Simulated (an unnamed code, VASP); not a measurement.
# Bi2Se3 (Paraguanajuatite): VASP beside the unnamed code, part 2 of 2

Aim: how closely do two programs agree when they are given the same cell, functional and k mesh? The cell is taken from a series of runs on this material, whose earlier steps may have relaxed, scaled, displaced or heated it; both programs get it as it stands.

VASP 6.6.1 and the unnamed code.

So far. Step 2 (VASP: single point, HSE06): The run ends at a pressure of 0.37 GPa, with forces up to 0.21 eV/Å.

## Step 3: unnamed code: single point, HSE06

Level of this step: the unnamed code beside VASP: Kohn-Sham DFT, plane waves, HSE06 (unnamed code).

The unnamed code runs on its default PAW (the set named soft_2) files.

The same cell, functional and mesh now go to the unnamed code, which takes its cutoff from its data sets.

input.yaml

```yaml
crystal:
  lattice:
    - [2.0715, 1.1959810826, 9.5453333333]
    - [-2.0715, 1.1959810826, 9.5453333333]
    - [0.0, -2.3919621653, 9.5453333333]
  atoms:
    - { symbol: Bi, position: [0.4008, 0.4008, 0.4008] }
    - { symbol: Bi, position: [0.5992, 0.5992, 0.5992] }
    - { symbol: Se, position: [0.0, 0.0, 0.0] }
    - { symbol: Se, position: [0.2117, 0.2117, 0.2117] }
    - { symbol: Se, position: [0.7883, 0.7883, 0.7883] }
kpoints:
  mp_grid: { grid: [4, 4, 4] }
  band_path:
    path:
      - [0.0, 0.0, 0.0]
      - [0.5, 0.5, 0.5]
      - [0.82286747, 0.17713253, 0.5]
      - [0.5, -0.17713253, 0.17713253]
      - [0.5, 0.0, 0.0]
      - [0.33856627, -0.33856627, 0.0]
      - [0.66143373, 0.0, 0.33856627]
      - [0.5, 0.0, 0.5]
    npoints: 1
hamiltonian:
  xc: hse06
scf:
  occupations: { method: fixed }
  n_extra_bands: 5
output:
  eigenvalues: true
```

On the command line:

```
dft run input.yaml --threads 3 --pin off --max-ram 92160MiB --backend cuda --devices 1 --max-vram 13GiB --events-out ev --progress --plain --runs-dir out
```

Numbers of over 12 decimals in the logs are rounded to 6 here.

The program printed:

```text
basis.fft_grid_basis auto: the FFT boxes are laid along the combinations [[1, 0, -1], [0, 1, -1], [0, 0, 1]] of the cell's own vectors, 4.143, 4.143 and 9.840 Å long. The dense box has 30×30×72 points. Along the cell's own vectors, as sized, it would have 72×72×72, 5.76 times as many. Of the 12 symmetry operations that the crystal satisfies within crystal.symmetry.tolerance (time reversal apart; of a slab, those that [...]
scf.n_extra_bands = 5 over 39 filled bands (N_el = 78.0): the run solves 44 bands
GPUs: using 1 of 1 available (devices: 1).
Engine: dft, x86_64-unknown-linux-gnu
Pseudopotentials: kind: paw
Pseudopotential: Bi, paw, valence charge 15, recommended cutoff 420 eV (normal), Bi.paw
Pseudopotential: Se, paw, valence charge 16, recommended cutoff 420 eV (normal), Se.paw
Functional definition: HSE06
  parameter a = 0.25
  parameter omega = 0.11/bohr
  exchange = pbe_x - a*pbe_x_sr(omega) + a*exact_x_sr(omega)
  correlation = pbe_c
davidson cushion auto → on  (no smearing: the cushion is to keep the highest requested band from converging to the state above it; pin scf.eigensolver.cushion to override)
device memory: the entry about to start is reckoned to put 2.1 GiB on a device that reports 68.2 GiB free (of which the cap on the GPU budget leaves the run 13.0 GiB)
GPU FFT provider: cuFFT
GPU libraries: cuBLAS 13.8.2, cuFFT 12.4.0, cuSOLVER 12.3.4
Crystal: 5 atoms, lattice volume = 141.890 Å³
Basis set: ecut = 420 eV, 2743 PW (Γ), FFT grids on a1−a3, a2−a3, a3
Bands: 44, of which v1, the nominal top of the filled ones, is band 39 counted from 1 (38 counted from 0)
Symmetry: 12 space group operations
Space group: R-3m (ITA 166), of the structure as read, at distance tolerance 5.2e-5 Å
k-points: 13 of 64
Non-local potential: Bi, projectors of the file, l = 0: 2, l = 1: 2, l = 2: 2, l = 3: 2
Non-local potential: Se, projectors of the file, l = 0: 2, l = 1: 2, l = 2: 3, l = 3: 1
PAW form: soft (Blöchl's): semilocal exchange-correlation on the pseudo side does not see the compensation charge
PAW frozen core: Bi, regenerated for the run's functional, and the local potential with it (the file was generated under x = pbe(κ = 0.804, μ = 0.219515), c = pbe(β = 0.066725))
PAW frozen core: Se, regenerated for the run's functional, and the local potential with it (the file was generated under x = pbe(κ = 0.804, μ = 0.219515), c = pbe(β = 0.066725))
PAW one-centre angular grid: Bi, 590 points (default); XC on 64 Gauss nodes
PAW one-centre angular grid: Se, 590 points (default); XC on 64 Gauss nodes
Initial density: superposition of atomic densities (neutral atoms: chi_scale 0, normalization atom), corrected by the library's trained network
Initial wavefunctions: pseudopotential atomic-orbital guess
GPU buffer pool allocated for 64800 grid points (all kernels)
GPU transforms: local potential and band sums: pruned to the plane-wave sphere, on 27×27×72
Functional: x = pbe(κ = 0.804, μ = 0.219515), c = pbe(β = 0.066725), warm-up for x = pbe(κ = 0.804, μ = 0.219515) + 0.25 (exact − pbe) at short range (hse, ω = 0.207870 Å⁻¹), c = pbe(β = 0.066725); HSE06 as pw.x's `hse` composes it (authors' and Libxc's form: `xc: wpbeh`)
SCF iter   1: F=—  HF=-41202.229197 eV  |F-HF|=—  |Δ(HF+E_count)|=         —  Δρ=1.37e-3  dr2=6.47e-3  ethr=1.77e-3  ⟨swp⟩=6.2  Hψ=2245  notcnv=0
preconditioner: auto → none  [insulator: Δε(μ)=0.205 eV  Ē_g=8.400 eV  n_scr=36 (ndim 8)  ℏωp=16.5 eV  f_vac=0.033]
SCF iter   2: F=—  HF=-41202.235032 eV  |F-HF|=—  |Δ(HF+E_count)|=   5.83e-3  Δρ=1.85e-3  dr2=3.78e-2  ethr=8.29e-6  ⟨swp⟩=4.9  Hψ=2088  notcnv=0  defer=1
SCF iter   3: F=—  HF=-41202.231168 eV  |F-HF|=—  |Δ(HF+E_count)|=   3.86e-3  Δρ=6.87e-4  dr2=4.46e-3  ethr=8.29e-6  ⟨swp⟩=4.0  Hψ=1479  notcnv=0
iter 4 solved again at ethr=1.69e-7 eV; its pass at ethr=5.72e-6 eV (dr2=1.32e-4 eV) is discarded
SCF iter   4: F=—  HF=-41202.230793 eV  |F-HF|=—  |Δ(HF+E_count)|=   3.75e-4  Δρ=2.48e-4  dr2=1.40e-4  ethr=1.69e-7  ⟨swp⟩=3.8  Hψ=2722  notcnv=0
SCF iter   5: F=—  HF=-41202.230882 eV  |F-HF|=—  |Δ(HF+E_count)|=   8.93e-5  Δρ=7.40e-5  dr2=6.63e-6  ethr=1.69e-7  ⟨swp⟩=3.2  Hψ=1428  notcnv=0
SCF iter   6: F=-41202.230896 eV  HF=-41202.230895 eV  |F-HF|=1.00e-6  |Δ(HF+E_count)|=   1.27e-5  Δρ=1.99e-5  dr2=3.91e-7  ethr=8.50e-9  ⟨swp⟩=4.1  Hψ=1723  notcnv=0
SCF 1 stopped early in 6 iterations: F = -41202.230896 eV  dr2 = 3.91e-7
  greatest PAW one-centre occupation: 1.000 electrons in one spin orbital (limit 2), on the Se atom at site 4 (counted from 0), in its partial waves of l = 2
device memory: the entry about to start is reckoned to put 2.9 GiB on a device that reports 64.6 GiB free (of which the cap on the GPU budget leaves the run 13.0 GiB)
GPU FFT provider: cuFFT
GPU libraries: cuBLAS 13.8.2, cuFFT 12.4.0, cuSOLVER 12.3.4
Initial density: handed on by an earlier stage of this run
Initial wavefunctions: those handed on with the density
GPU buffer pool allocated for 64800 grid points (all kernels)
GPU transforms: local potential and band sums: pruned to the plane-wave sphere, on 27×27×72
Functional: x = pbe(κ = 0.804, μ = 0.219515) + 0.25 (exact − pbe) at short range (hse, ω = 0.207870 Å⁻¹), c = pbe(β = 0.066725); HSE06 as pw.x's `hse` composes it (authors' and Libxc's form: `xc: wpbeh`)
Exchange kernel: α = 0.2500, screened, ω = 0.2079 Å⁻¹, Wigner–Seitz truncation, v(0) = 1038.4639 eV·Å³, q-mesh 4×4×4, nearest image of the exchange supercell L = 16.57 Å, pair-density grid 24×24×64, without the augmentation charges, whose exchange is taken in its separable form by FFT convolution over the k-point mesh (the finest that the files' search goes to), smooth part of the exact exchange by density-matrix convolution in up to 4.43 GiB of GPU memory as planned if the GPU has room (build and FFT work areas not counted)
Frozen-core exchange: fock
SCF iter   1: F=—  HF=-41213.984907 eV  |F-HF|=—  |Δ(HF+E_count)|=         —  Δρ=4.87e-3  dr2=4.96e-2  ethr=5.02e-9  ⟨swp⟩=9.8  Hψ=4084  notcnv=0
preconditioner: auto → none  [insulator: Δε(μ)=0.640 eV  Ē_g=9.580 eV  n_scr=36 (ndim 8)  ℏωp=16.5 eV  f_vac=0.033]
SCF iter   2: F=—  HF=-41213.973417 eV  |F-HF|=—  |Δ(HF+E_count)|=   1.15e-2  Δρ=3.61e-3  dr2=8.62e-2  ethr=5.02e-9  ⟨swp⟩=8.4  Hψ=3536  notcnv=0  defer=1
SCF iter   3: F=—  HF=-41213.969938 eV  |F-HF|=—  |Δ(HF+E_count)|=   3.48e-3  Δρ=2.63e-3  dr2=6.55e-2  ethr=5.02e-9  ⟨swp⟩=8.3  Hψ=3421  notcnv=0
SCF iter   4: F=—  HF=-41213.962177 eV  |F-HF|=—  |Δ(HF+E_count)|=   7.76e-3  Δρ=1.18e-3  dr2=1.01e-2  ethr=5.02e-9  ⟨swp⟩=7.3  Hψ=2901  notcnv=0
SCF iter   5: F=—  HF=-41213.978886 eV  |F-HF|=—  |Δ(HF+E_count)|=   1.67e-2  Δρ=1.05e-3  dr2=3.27e-3  ethr=5.02e-9  ⟨swp⟩=6.4  Hψ=3089  notcnv=0
SCF iter   6: F=—  HF=-41213.978267 eV  |F-HF|=—  |Δ(HF+E_count)|=   6.20e-4  Δρ=3.39e-4  dr2=3.17e-4  ethr=5.02e-9  ⟨swp⟩=5.9  Hψ=2585  notcnv=0
SCF iter   7: F=—  HF=-41213.978795 eV  |F-HF|=—  |Δ(HF+E_count)|=   5.29e-4  Δρ=1.89e-4  dr2=2.19e-4  ethr=5.02e-9  ⟨swp⟩=5.0  Hψ=2401  notcnv=0
SCF iter   8: F=-41213.978760 eV  HF=-41213.978763 eV  |F-HF|=3.48e-6  |Δ(HF+E_count)|=   3.21e-5  Δρ=3.50e-5  dr2=9.39e-6  ethr=5.02e-9  ⟨swp⟩=4.6  Hψ=1789  notcnv=0
SCF 2 stopped early in 8 iterations: F = -41213.978760 eV  dr2 = 9.39e-6
hybrid outer 1: dexx = +2.091e-2 eV, tail = 1.71e-4 eV
GPU FFT provider: cuFFT
GPU libraries: cuBLAS 13.8.2, cuFFT 12.4.0, cuSOLVER 12.3.4
GPU buffer pool allocated for 64800 grid points (all kernels)
GPU transforms: local potential and band sums: pruned to the plane-wave sphere, on 27×27×72
Exchange kernel: α = 0.2500, screened, ω = 0.2079 Å⁻¹, Wigner–Seitz truncation, v(0) = 1038.4639 eV·Å³, q-mesh 4×4×4, nearest image of the exchange supercell L = 16.57 Å, pair-density grid 24×24×64, without the augmentation charges, whose exchange is taken in its separable form by FFT convolution over the k-point mesh (the finest that the files' search goes to), smooth part of the exact exchange by density-matrix convolution in up to 4.43 GiB of GPU memory as planned if the GPU has room (build and FFT work areas not counted)
Frozen-core exchange: fock
SCF iter   1: F=—  HF=-41213.978840 eV  |F-HF|=—  |Δ(HF+E_count)|=         —  Δρ=7.79e-5  dr2=3.53e-5  ethr=1.10e-6  ⟨swp⟩=2.1  Hψ=1262  notcnv=0
preconditioner: auto → none  [insulator: Δε(μ)=0.644 eV  Ē_g=9.568 eV  n_scr=36 (ndim 8)  ℏωp=16.5 eV  f_vac=0.034]
iter 2 solved again at ethr=5.45e-10 eV; its pass at ethr=3.90e-8 eV (dr2=4.25e-7 eV) is discarded
SCF iter   2: F=—  HF=-41213.978838 eV  |F-HF|=—  |Δ(HF+E_count)|=   1.24e-6  Δρ=2.70e-5  dr2=8.02e-7  ethr=5.45e-10  ⟨swp⟩=3.8  Hψ=3335  notcnv=0
SCF iter   3: F=—  HF=-41213.978840 eV  |F-HF|=—  |Δ(HF+E_count)|=   1.55e-6  Δρ=1.49e-5  dr2=4.05e-7  ethr=5.45e-10  ⟨swp⟩=4.2  Hψ=1917  notcnv=0
SCF iter   4: F=-41213.978840 eV  HF=-41213.978840 eV  |F-HF|=8.88e-9  |Δ(HF+E_count)|=   6.97e-8  Δρ=2.24e-6  dr2=8.54e-9  ethr=4.15e-10  ⟨swp⟩=3.0  Hψ=1370  notcnv=0
SCF 3 converged in 4 iterations: F = -41213.978840 eV  dr2 = 8.54e-9
hybrid outer 2: dexx = +1.915e-6 eV, tail = 9.29e-8 eV, Δε = 4.49e-3 eV (about 1.85e-4 eV left of the loop's levels)
device memory: the entry about to start is reckoned to put 0.8 GiB on a device that reports 62.7 GiB free (of which the cap on the GPU budget leaves the run 13.0 GiB)
NSCF: frozen V_eff on 8 k-points
hybrid SCF converged: 2 outer / 12 inner (+6 warm-up), last move |dexx| = 1.92e-6 eV, tail = 9.29e-8 eV
Stability not checked: this state was not tested for a lower state beside it, because the functional holds exact exchange (a hybrid, or Hartree-Fock), whose exchange loop this test does not read (fock_operator; see scf.lower_state_search)
Free energy (F): -41213.978840 eV
Frozen-core exchange: fock
Harris-Foulkes:  -41213.978840 eV  (|F-HF|=8.88e-9)
Internal energy: -41213.978840 eV  (E = F + TS)
E sigma→0 (E₀):  -41213.978840 eV
Fermi energy:    8.768682 eV
--- Per-component energies (eV) ---
  E_band       = -1539.322668
  E_kinetic    = 951.985872
  E_local      = -10356.079051  (includes V_loc(G=0)·N_el)
  E_nonlocal   = -661.364376
  E_hartree    = 4612.253598
  E_xc         = -495.085234
  E_vxc        = -467.188868  (∫ρ·V_xc dr)
  E_exx        = -274.240658  (= α·E_x^exact, valence–valence)
  E_paw        = -26914.159727  (= ΣΔE_a)
  E_vpaw       = 317.302610  (= ΣTr[D̂ρ^β])
  E_aug_tail   = -0.002647  (compensation charges beyond the density's cutoff)
  E_ewald      = -8074.376580
  E_core_change = -2.910036  (= ΣΔE_core)
  E_smearing   = -0.000000  (= −TS)
  E_closure    = -0.000000  (closes the sum)
  Σ components = -41213.978840   (vs F -41213.978840, Δ=0.00e0)
--- Band table (eV; the first three rows and the last of 13) ---
  k-point 0: bands = [... 35 lower, 6.6124, 7.3155, 7.3155, 8.7687, 9.4146, 10.5947, 10.5947, 11.4199, ... 1 higher]
  k-point 1: bands = [... 35 lower, 6.7807, 7.2775, 7.4304, 8.1792, 10.4309, 11.2364, 11.4533, 12.1078, ... 1 higher]
  k-point 2: bands = [... 35 lower, 5.4247, 6.3380, 7.2850, 8.1338, 10.0572, 11.1675, 12.3162, 12.5132, ... 1 higher]
  k-point 12: bands = [... 35 lower, 7.1345, 7.1345, 7.2198, 8.3088, 9.7939, 10.9237, 10.9237, 11.3268, ... 1 higher]
```

The job ended after 30 s (1 × NVIDIA H100 80GB HBM3 (shared by up to 6 runs) with 3 threads of AMD EPYC 7R13 (Zen 3), shared host; peak memory 1.8 GiB).

## Step 4: Comparison

Known differences besides the potentials themselves: exact exchange at q = 0 is treated differently, which shows on coarse meshes; VASP keeps PBE cores, the unnamed code makes them for the functional; fixed occupations in the unnamed code, narrow Gaussian smearing in VASP; the data sets hold 78 valence electrons in the unnamed code (on its default PAW (the set named soft_2) files) and 48 in VASP; the cutoff is 420 eV in the unnamed code and 400 eV in VASP; VASP takes a coarser grid for exact exchange (PRECFOCK = Fast). Total energies have different zeros and are not compared.

Compared:

| quantity | unnamed code | VASP | difference |
| --- | --- | --- | --- |
| gap on the k mesh (eV) | 0.646 | 0.658 | -0.012 |

A gap on the mesh is an upper bound, since the band edges may lie between its points; neither run holds spin-orbit coupling, which can move the band edges of a compound of Bi.

## Step 5: Results

```
difference in gap on the k mesh (single point, HSE06) : -0.012 eV
```

The difference in gap on the k mesh is -0.012 eV (single point, HSE06), within the 0.08 eV picked in this series as the mark of a large difference. The data sets hold unlike numbers of valence electrons (78 in the unnamed code and 48 in VASP), so part of the differences may come from the potentials. Such differences can come from data sets, numerical settings and the points named under the comparisons, not from the functional's error against experiment.

[Lines on the potential files, build, host, timing and source positions are cut from VASP's logs without a mark.]

[Logs are printed without paths, hosts, clocks, repeated set-up lines and the standing remarks that a program may print on its own settings, such as how far it seeks lower states.]

[Hosts, paths, dates, database ids (printed as entryN), source tags and the programs' standing remarks are cut or masked in the printed files.]

[VASP runs that did not converge can be left out without a line of their own.]
